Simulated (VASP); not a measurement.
# EuGe2 (P-3m1) in VASP: single point with LDA+U

Aim: the single point of EuGe2 with LDA+U.

Program: VASP 6.6.1. These are calculated values, not measurements. Logs are shortened: lines on timing, memory, paths and dates and some standing lists are left out, and cuts for length are marked.

### 1 The cell of the first run

It takes space group P-3m1 (No. 164, trigonal). Conventional cell: a = 4.358 Å, b = 4.358 Å, c = 4.291 Å, α = 90.00°, β = 90.00°, γ = 120.00°. Within 4.4 Å of Eu (site symmetry -3m) lie 12 Ge at 3.26 to 3.35 Å and 8 Eu at 4.29 to 4.36 Å. Ge (site symmetry 3m) has 3 Ge at 2.52 Å and 6 Eu at 3.26 to 3.35 Å within 3.4 Å.

### 2 Single point, LDA+U, collinear spin, ferromagnetic start

The input, INCAR:

```
  PREC = Accurate
  ENCUT = 520
  EDIFF = 1E-7
  ISMEAR = -1
  SIGMA = 0.03
  LREAL = False
  LASPH = True
  NELM = 150
  ALGO = Normal
  ISIF = 2
  LWAVE = False
  LCHARG = False
  ISPIN = 2
  MAGMOM = 7 0 0
  LORBIT = 11
  LMAXMIX = 6
  LDAU = True
  LDAUTYPE = 2
  LDAUL = 3 -1
  LDAUU = 6 0
  LDAUJ = 0 0
  LDAUPRINT = 1
  GGA = CA
  NBANDS = 34
```

The input, KPOINTS:

```
Automatic mesh
0
Gamma
  8 8 7
```

The input, POSCAR:

```
EuGe2
1.0
    4.3582518841      0.0000000000      0.0000000000
   -2.1791259420      3.7743568477      0.0000000000
    0.0000000000      0.0000000000      4.2906273300
Eu Ge
1 2
Direct
    0.0000000000      0.0000000000      0.0000000000
    0.6666666667      0.3333333333      0.5157329300
    0.3333333333      0.6666666667      0.4842670700
```

Potentials or basis: VASP PAW PBE potentials, release 64 (Eu, Ge_d).

On the command line:

```sh
$ cat potpaw_PBE.64/Eu/POTCAR potpaw_PBE.64/Ge_d/POTCAR > POTCAR
$ mpirun -np 1 vasp_std > vasp.out
```

OUTCAR:

```text
PREC = Accurate
   ENCUT = 520
   EDIFF = 1E-7
   ISMEAR = -1
   LREAL = False
   LASPH = True
   NELM = 150
   ISIF = 2
   ISPIN = 2
   LORBIT = 11
   GGA = CA

 ion  position               nearest neighbor table
   1  0.000  0.000  0.000-
   2  0.667  0.333  0.516-   3 2.52   3 2.52   3 2.52
   3  0.333  0.667  0.484-   2 2.52   2 2.52   2 2.52

  LATTYP: Found a hexagonal cell.
 ALAT       =     4.3582518841
 C/A-ratio  =     0.9844835599

  Lattice vectors:

 A1 = (   4.3582518841,   0.0000000000,   0.0000000000)
 A2 = (  -2.1791259420,   3.7743568477,   0.0000000000)
 A3 = (   0.0000000000,   0.0000000000,   4.2906273300)

Analysis of symmetry for initial positions (statically):
=====================================================================
 Subroutine PRICEL returns:
 Original cell was already a primitive cell.

 Routine SETGRP: Setting up the symmetry group for a
 hexagonal supercell.

 Subroutine GETGRP returns: Found 12 space group operations
 (whereof 12 operations were pure point group operations)
 out of a pool of 24 trial point group operations.

The static configuration has the point symmetry D_3d.

Analysis of symmetry for dynamics (positions and initial velocities):
=====================================================================
 Subroutine PRICEL returns:
 Original cell was already a primitive cell.

 Routine SETGRP: Setting up the symmetry group for a
 hexagonal supercell.

 Subroutine GETGRP returns: Found 12 space group operations
 (whereof 12 operations were pure point group operations)
 out of a pool of 24 trial point group operations.

The dynamic configuration has the point symmetry D_3d.

Analysis of structural, dynamic, and magnetic symmetry:
=====================================================================
 Subroutine PRICEL returns:
 Original cell was already a primitive cell.

 Routine SETGRP: Setting up the symmetry group for a
 hexagonal supercell.

 Subroutine GETGRP returns: Found 12 space group operations
 (whereof 12 operations were pure point group operations)
 out of a pool of 24 trial point group operations.

The overall configuration has the point symmetry D_3d.

 Subroutine INISYM returns: Found 12 space group operations
 (whereof 12 operations are pure point group operations),
 and found     1 'primitive' translations

----------------------------------------------------------------------------------------

                                     Primitive cell

  volume of cell :      70.5791

  direct lattice vectors                    reciprocal lattice vectors
     4.358251884  0.000000000  0.000000000     0.229449795  0.132472901  0.000000000
    -2.179125942  3.774356848  0.000000000     0.000000000  0.264945801  0.000000000
     0.000000000  0.000000000  4.290627330     0.000000000  0.000000000  0.233066152

  length of vectors
     4.358251884  4.358251884  4.290627330     0.264945801  0.264945801  0.233066152

  position of ions in fractional coordinates (direct lattice)
     0.000000000  0.000000000  0.000000000
     0.666666667  0.333333333  0.515732930
     0.333333333  0.666666667  0.484267070

  ion indices of the primitive-cell ions
   primitive index   ion index
                 1           1
                 2           2
                 3           3

----------------------------------------------------------------------------------------

 KPOINTS: Automatic mesh

Automatic generation of k-mesh.
 Grid dimensions read from file:
 generate k-points for:    8    8    7

 Generating k-lattice:
[... 60 lines left out ...]
   ENCUT  =  520.0 eV  38.22 Ry    6.18 a.u.   8.10  8.10  7.98*2*pi/ulx,y,z
   NELM   =    150;   NELMIN=  2; NELMDL= -5     # of ELM steps
   EDIFF  = 0.1E-06   stopping-criterion for ELM
   LREAL  =      F    real-space projection
   EDIFFG = 0.1E-05   stopping-criterion for IOM
   NSW    =      0    number of steps for IOM
   IBRION =     -1    ionic relax: 0-MD 1-quasi-New 2-CG
   NFREE  =      0    steps in history (QN), initial steepest desc. (CG)
   ISIF   =      2    stress and relaxation
   ISYM   =      2    0-nonsym 1-usesym 2-fastsym
   POTIM  = 0.5000    time-step for ionic-motion
   TEBEG  =    0.0;   TEEND  =   0.0 temperature during run
   PSTRESS=    0.0 pullay stress
   NELECT =      45.0000    total number of electrons
   NUPDOWN=      -1.0000    fix difference up-down
   EMIN   =  10.00;   EMAX   =-10.00  energy-range for DOS
   EFERMI =   0.00;   METHOD = LEGACY
   ISMEAR =    -1;   SIGMA  =   0.03  broadening in eV -4-tet -1-fermi 0-gaus
   EFERMI_NEDOS =   21; number of points for ismear=-14 and -15
   IALGO  =     38    algorithm
   IMIX   =      4    mixing-type and parameters
     AMIX     =   0.40;   BMIX     =  1.00
     AMIX_MAG =   1.60;   BMIX_MAG =  1.00
  volume/ion in A,a.u.               =      23.53       158.76
  Fermi-wavevector in a.u.,A,eV,Ry     =   1.409030  2.662681 27.012547  1.985366
  Thomas-Fermi vector in A             =   2.531128
   LORBIT       =     11    0 simple, 1 ext, 2 COOP (PROOUT), +10 PAW based schemes
 LDA+U is selected, type is set to LDAUTYPE =  2
   angular momentum for each species LDAUL =     3   -1
   U (eV)           for each species LDAUU =   6.0  0.0
   J (eV)           for each species LDAUJ =   0.0  0.0
   GGA     = CA    functional components
   LHFCALC =     F    Hartree Fock is set to
   AEXX    =    0.0000 exact exchange contribution
   IVDW    =     0    specifies the selected vdW correction
   LEPSILON=     F    determine dielectric tensor
   LRPA    =     F    only Hartree local field effects (RPA)
 spin polarized calculation
  energy-cutoff  :      520.00
  volume of cell :       70.58
 maximum number of plane-waves:      1917
   NGX = 17   NGY = 17   NGZ = 15

atom =   1  type =  1  l = 3

 onsite density matrix

spin component  1

  0.9711  0.0000 -0.0000 -0.0007 -0.0000  0.0000 -0.0000
  0.0000  0.9598 -0.0000 -0.0000  0.0002 -0.0000 -0.0000
 -0.0000 -0.0000  0.9717  0.0000  0.0000  0.0002  0.0000
 -0.0007 -0.0000  0.0000  0.9716  0.0000 -0.0000 -0.0000
 -0.0000  0.0002  0.0000  0.0000  0.9717  0.0000 -0.0000
  0.0000 -0.0000  0.0002 -0.0000  0.0000  0.9598  0.0000
 -0.0000 -0.0000  0.0000 -0.0000 -0.0000  0.0000  0.9763

spin component  2

  0.0010 -0.0000 -0.0000  0.0001 -0.0000 -0.0000  0.0000
 -0.0000  0.0012  0.0000 -0.0000 -0.0000 -0.0000  0.0000
 -0.0000  0.0000  0.0008 -0.0000  0.0000 -0.0000  0.0000
  0.0001 -0.0000 -0.0000  0.0009 -0.0000 -0.0000  0.0000
 -0.0000 -0.0000  0.0000 -0.0000  0.0008 -0.0000 -0.0000
 -0.0000 -0.0000 -0.0000 -0.0000 -0.0000  0.0012 -0.0000
  0.0000  0.0000  0.0000  0.0000 -0.0000 -0.0000  0.0003

 occupancies and eigenvectors

  o =  0.0003  v =  0.0000  0.0000  0.0000  0.0000  0.0000  0.0000  0.0000 -0.0000  0.0000 -0.0000  0.0000  0.0000 -0.0000  1.0000      0.0000  0.0000  0.0000  0.0000  0.0000  0.0000  0.0000  0.0000  0.0000  0.0000  0.0000  0.0000  0.0000  0.0000
  o =  0.0008  v =  0.0000  0.0000  0.0000  0.0000  0.0000  0.0000  0.0000  0.4900 -0.0000  0.0000 -0.8717  0.0000 -0.0000  0.0000      0.0000  0.0000  0.0000  0.0000  0.0000  0.0000  0.0000  0.0000  0.0000  0.0000  0.0000  0.0000  0.0000  0.0000
  o =  0.0008  v =  0.0000  0.0000  0.0000  0.0000  0.0000  0.0000  0.0000  0.0000 -0.0155  0.8353 -0.0000 -0.5490  0.0235  0.0000      0.0000  0.0000  0.0000  0.0000  0.0000  0.0000  0.0000  0.0000  0.0000  0.0000  0.0000  0.0000  0.0000  0.0000
  o =  0.0008  v =  0.0000  0.0000  0.0000  0.0000  0.0000  0.0000  0.0000 -0.0000  0.0235  0.5490  0.0000  0.8353  0.0155  0.0000      0.0000  0.0000  0.0000  0.0000  0.0000  0.0000  0.0000  0.0000  0.0000  0.0000  0.0000  0.0000  0.0000  0.0000
  o =  0.0011  v =  0.0000  0.0000  0.0000  0.0000  0.0000  0.0000  0.0000 -0.8717 -0.0000  0.0000 -0.4900  0.0000 -0.0000 -0.0000      0.0000  0.0000  0.0000  0.0000  0.0000  0.0000  0.0000  0.0000  0.0000  0.0000  0.0000  0.0000  0.0000  0.0000
  o =  0.0012  v =  0.0000  0.0000  0.0000  0.0000  0.0000  0.0000  0.0000  0.0000 -0.9991  0.0009  0.0000  0.0282 -0.0330 -0.0000      0.0000  0.0000  0.0000  0.0000  0.0000  0.0000  0.0000  0.0000  0.0000  0.0000  0.0000  0.0000  0.0000  0.0000
  o =  0.0012  v =  0.0000  0.0000  0.0000  0.0000  0.0000  0.0000  0.0000  0.0000  0.0330  0.0282  0.0000 -0.0009 -0.9991  0.0000      0.0000  0.0000  0.0000  0.0000  0.0000  0.0000  0.0000  0.0000  0.0000  0.0000  0.0000  0.0000  0.0000  0.0000
  o =  0.9598  v = -0.0000 -0.5553 -0.0116 -0.0000  0.0077  0.8315  0.0000  0.0000  0.0000  0.0000  0.0000  0.0000  0.0000  0.0000      0.0000  0.0000  0.0000  0.0000  0.0000  0.0000  0.0000  0.0000  0.0000  0.0000  0.0000  0.0000  0.0000  0.0000
  o =  0.9598  v =  0.0000  0.8315 -0.0077  0.0000 -0.0116  0.5553  0.0000  0.0000  0.0000  0.0000  0.0000  0.0000  0.0000  0.0000      0.0000  0.0000  0.0000  0.0000  0.0000  0.0000  0.0000  0.0000  0.0000  0.0000  0.0000  0.0000  0.0000  0.0000
  o =  0.9706  v =  0.8148 -0.0000  0.0000  0.5798  0.0000 -0.0000  0.0000  0.0000  0.0000  0.0000  0.0000  0.0000  0.0000  0.0000      0.0000  0.0000  0.0000  0.0000  0.0000  0.0000  0.0000  0.0000  0.0000  0.0000  0.0000  0.0000  0.0000  0.0000
  o =  0.9717  v =  0.0000  0.0076 -0.8374 -0.0000  0.5465 -0.0116  0.0000  0.0000  0.0000  0.0000  0.0000  0.0000  0.0000  0.0000      0.0000  0.0000  0.0000  0.0000  0.0000  0.0000  0.0000  0.0000  0.0000  0.0000  0.0000  0.0000  0.0000  0.0000
  o =  0.9717  v = -0.0000 -0.0116 -0.5465  0.0000 -0.8374 -0.0076  0.0000  0.0000  0.0000  0.0000  0.0000  0.0000  0.0000  0.0000      0.0000  0.0000  0.0000  0.0000  0.0000  0.0000  0.0000  0.0000  0.0000  0.0000  0.0000  0.0000  0.0000  0.0000
  o =  0.9721  v =  0.5798  0.0000 -0.0000 -0.8148 -0.0000  0.0000  0.0000  0.0000  0.0000  0.0000  0.0000  0.0000  0.0000  0.0000      0.0000  0.0000  0.0000  0.0000  0.0000  0.0000  0.0000  0.0000  0.0000  0.0000  0.0000  0.0000  0.0000  0.0000
  o =  0.9763  v = -0.0000 -0.0000  0.0000  0.0000 -0.0000  0.0000  1.0000  0.0000  0.0000  0.0000  0.0000  0.0000  0.0000  0.0000      0.0000  0.0000  0.0000  0.0000  0.0000  0.0000  0.0000  0.0000  0.0000  0.0000  0.0000  0.0000  0.0000  0.0000

 number of electron      44.9999988 magnetization       7.0504578

 Free energy of the ion-electron system (eV)
  ---------------------------------------------------
  ext. energy  EPLUGINS =         0.00000000
  ---------------------------------------------------
  free energy    TOTEN  =       -22.66587117 eV

  energy without entropy =      -22.66069179  energy(sigma->0) =      -22.66328148

 E-fermi :   4.3798     XC(G=0): -10.8173

 val. band max:        4.3582298820   @ k =   0.0000   0.3750   0.2857
 cond. band min:       4.3800306514   @ k =   0.2500   0.1250   0.1429
 fundamental gap:      0.0218007695
 Fermi energy:         4.3798466934

 spin component 1

 k-point     1 :       0.0000    0.0000    0.0000
  band No.  band energies     occupation
      1     -35.4707      1.00000
      2     -20.0570      1.00000
      3     -20.0570      1.00000
      4     -20.0045      1.00000
      5     -19.9848      1.00000
      6     -19.9848      1.00000
[... 1769 lines left out ...]
     33      13.3439      0.00000
     34      13.4682      0.00000

 [... further k-points ...]
[... 5 lines left out ...]
  --------------------------------------------------------------------------------------
  -------------------------------------------------------------------------------------
  Total       -1.0288635     -1.0288635     -1.0000818     -0.0000000     -0.0000000      0.0000000
  in kB      -23.3556659    -23.3556659    -22.7023092     -0.0000000     -0.0000000      0.0000000
  external PRESSURE =     -23.1378803 kB  Pullay stress =       0.0000000 kB

 VOLUME and BASIS-vectors are now :
 -----------------------------------------------------------------------------
  energy-cutoff  :      520.00
  volume of cell :       70.58
      direct lattice vectors                 reciprocal lattice vectors
     4.358251884  0.000000000  0.000000000     0.229449795  0.132472901  0.000000000
    -2.179125942  3.774356848  0.000000000     0.000000000  0.264945801  0.000000000
     0.000000000  0.000000000  4.290627330     0.000000000  0.000000000  0.233066152

 POSITION                                       TOTAL-FORCE (eV/Angst)
 -----------------------------------------------------------------------------------
      0.00000      0.00000      0.00000         0.000000      0.000000      0.000000
      2.17913      1.25812      2.21282        -0.000000      0.000000     -0.011496
     -0.00000      2.51624      2.07781         0.000000      0.000000      0.011496
 -----------------------------------------------------------------------------------
    total drift:                                0.000000     -0.000000     -0.000000

  FREE ENERGIE OF THE ION-ELECTRON SYSTEM (eV)
  ---------------------------------------------------
  free  energy   TOTEN  =       -22.6658711720 eV

  energy  without entropy=      -22.6606917881  energy(sigma->0) =      -22.66328148

 total charge

# of ion       s       p       d       f       tot
--------------------------------------------------
    1        2.022   5.701   0.327   6.781  14.831
    2        1.172   1.175  10.018   0.000  12.364
    3        1.172   1.175  10.018   0.000  12.364
--------------------------------------------------
tot          4.366   8.050  20.363   6.781  39.559

 magnetization (x)

# of ion       s       p       d       f       tot
--------------------------------------------------
    1       -0.009  -0.089   0.057   6.768   6.727
    2       -0.004  -0.006   0.003   0.000  -0.007
    3       -0.004  -0.006   0.003   0.000  -0.007
--------------------------------------------------
tot         -0.017  -0.101   0.063   6.768   6.713
```

Wall time 7.4 min (1 thread of Intel Xeon Platinum 8259CL at 2.50GHz (Skylake/Cascade Lake), shared host); peak memory 0.33 GiB.

What came out:

```
Free energy                                           : -22.6659 eV
Pressure                                              : -2.3 GPa
Largest force                                         : 0.011 eV/Å
Net moment                                            : 7.05 μB per cell
Site moments                                          : Eu +6.73; Ge -0.01 μB
Valence electrons inside the program's atomic spheres : Eu 14.83; Ge 12.36
```

Forces in eV/Å, atoms in the order of the input:
```
Eu   0.000  0.000  0.000
Ge   0.000  0.000 -0.011
Ge   0.000  0.000  0.011
```

Levels at points of the mesh, in eV from the Fermi level:
Spin up:
```
           k point  band 23  band 24  band 25  band 26  band 27  band 28  band 29  band 30
(0.00, 0.00, 0.00)    -1.19    -1.19    -1.07    -0.73    -0.05     2.32     2.32     3.37
(0.50, 0.00, 0.00)    -1.19    -1.19    -1.15    -1.07     1.65     2.59     2.99     3.95
```
Spin down:
```tsv
k point	band 15	band 16	band 17	band 18	band 19	band 20	band 21	band 22	band 23	band 24
(0.00, 0.00, 0.00)	-11.54	-3.10	-2.30	-2.30	-1.28	0.34	2.26	2.26	3.84	4.53
(0.50, 0.00, 0.00)	-9.43	-8.31	-2.95	-1.65	-1.17	1.44	3.04	3.65	4.36	4.60
```

Eigenvalues of the final occupation matrices:
| site | spin | trace | eigenvalues |
| --- | --- | --- | --- |
| site 1 f | 1 | 6.78 | 0.96 0.96 0.97 0.97 0.97 0.97 0.98 |
| site 1 f | 2 | 0.01 | 0.00 0.00 0.00 0.00 0.00 0.00 0.00 |

Caveat: the PAW data sets were made with another functional, which shifts forces and pressure a little; spin-orbit coupling is left out, which moves the levels of the heavy elements. The state reached can hang on the start; a lower one may exist.
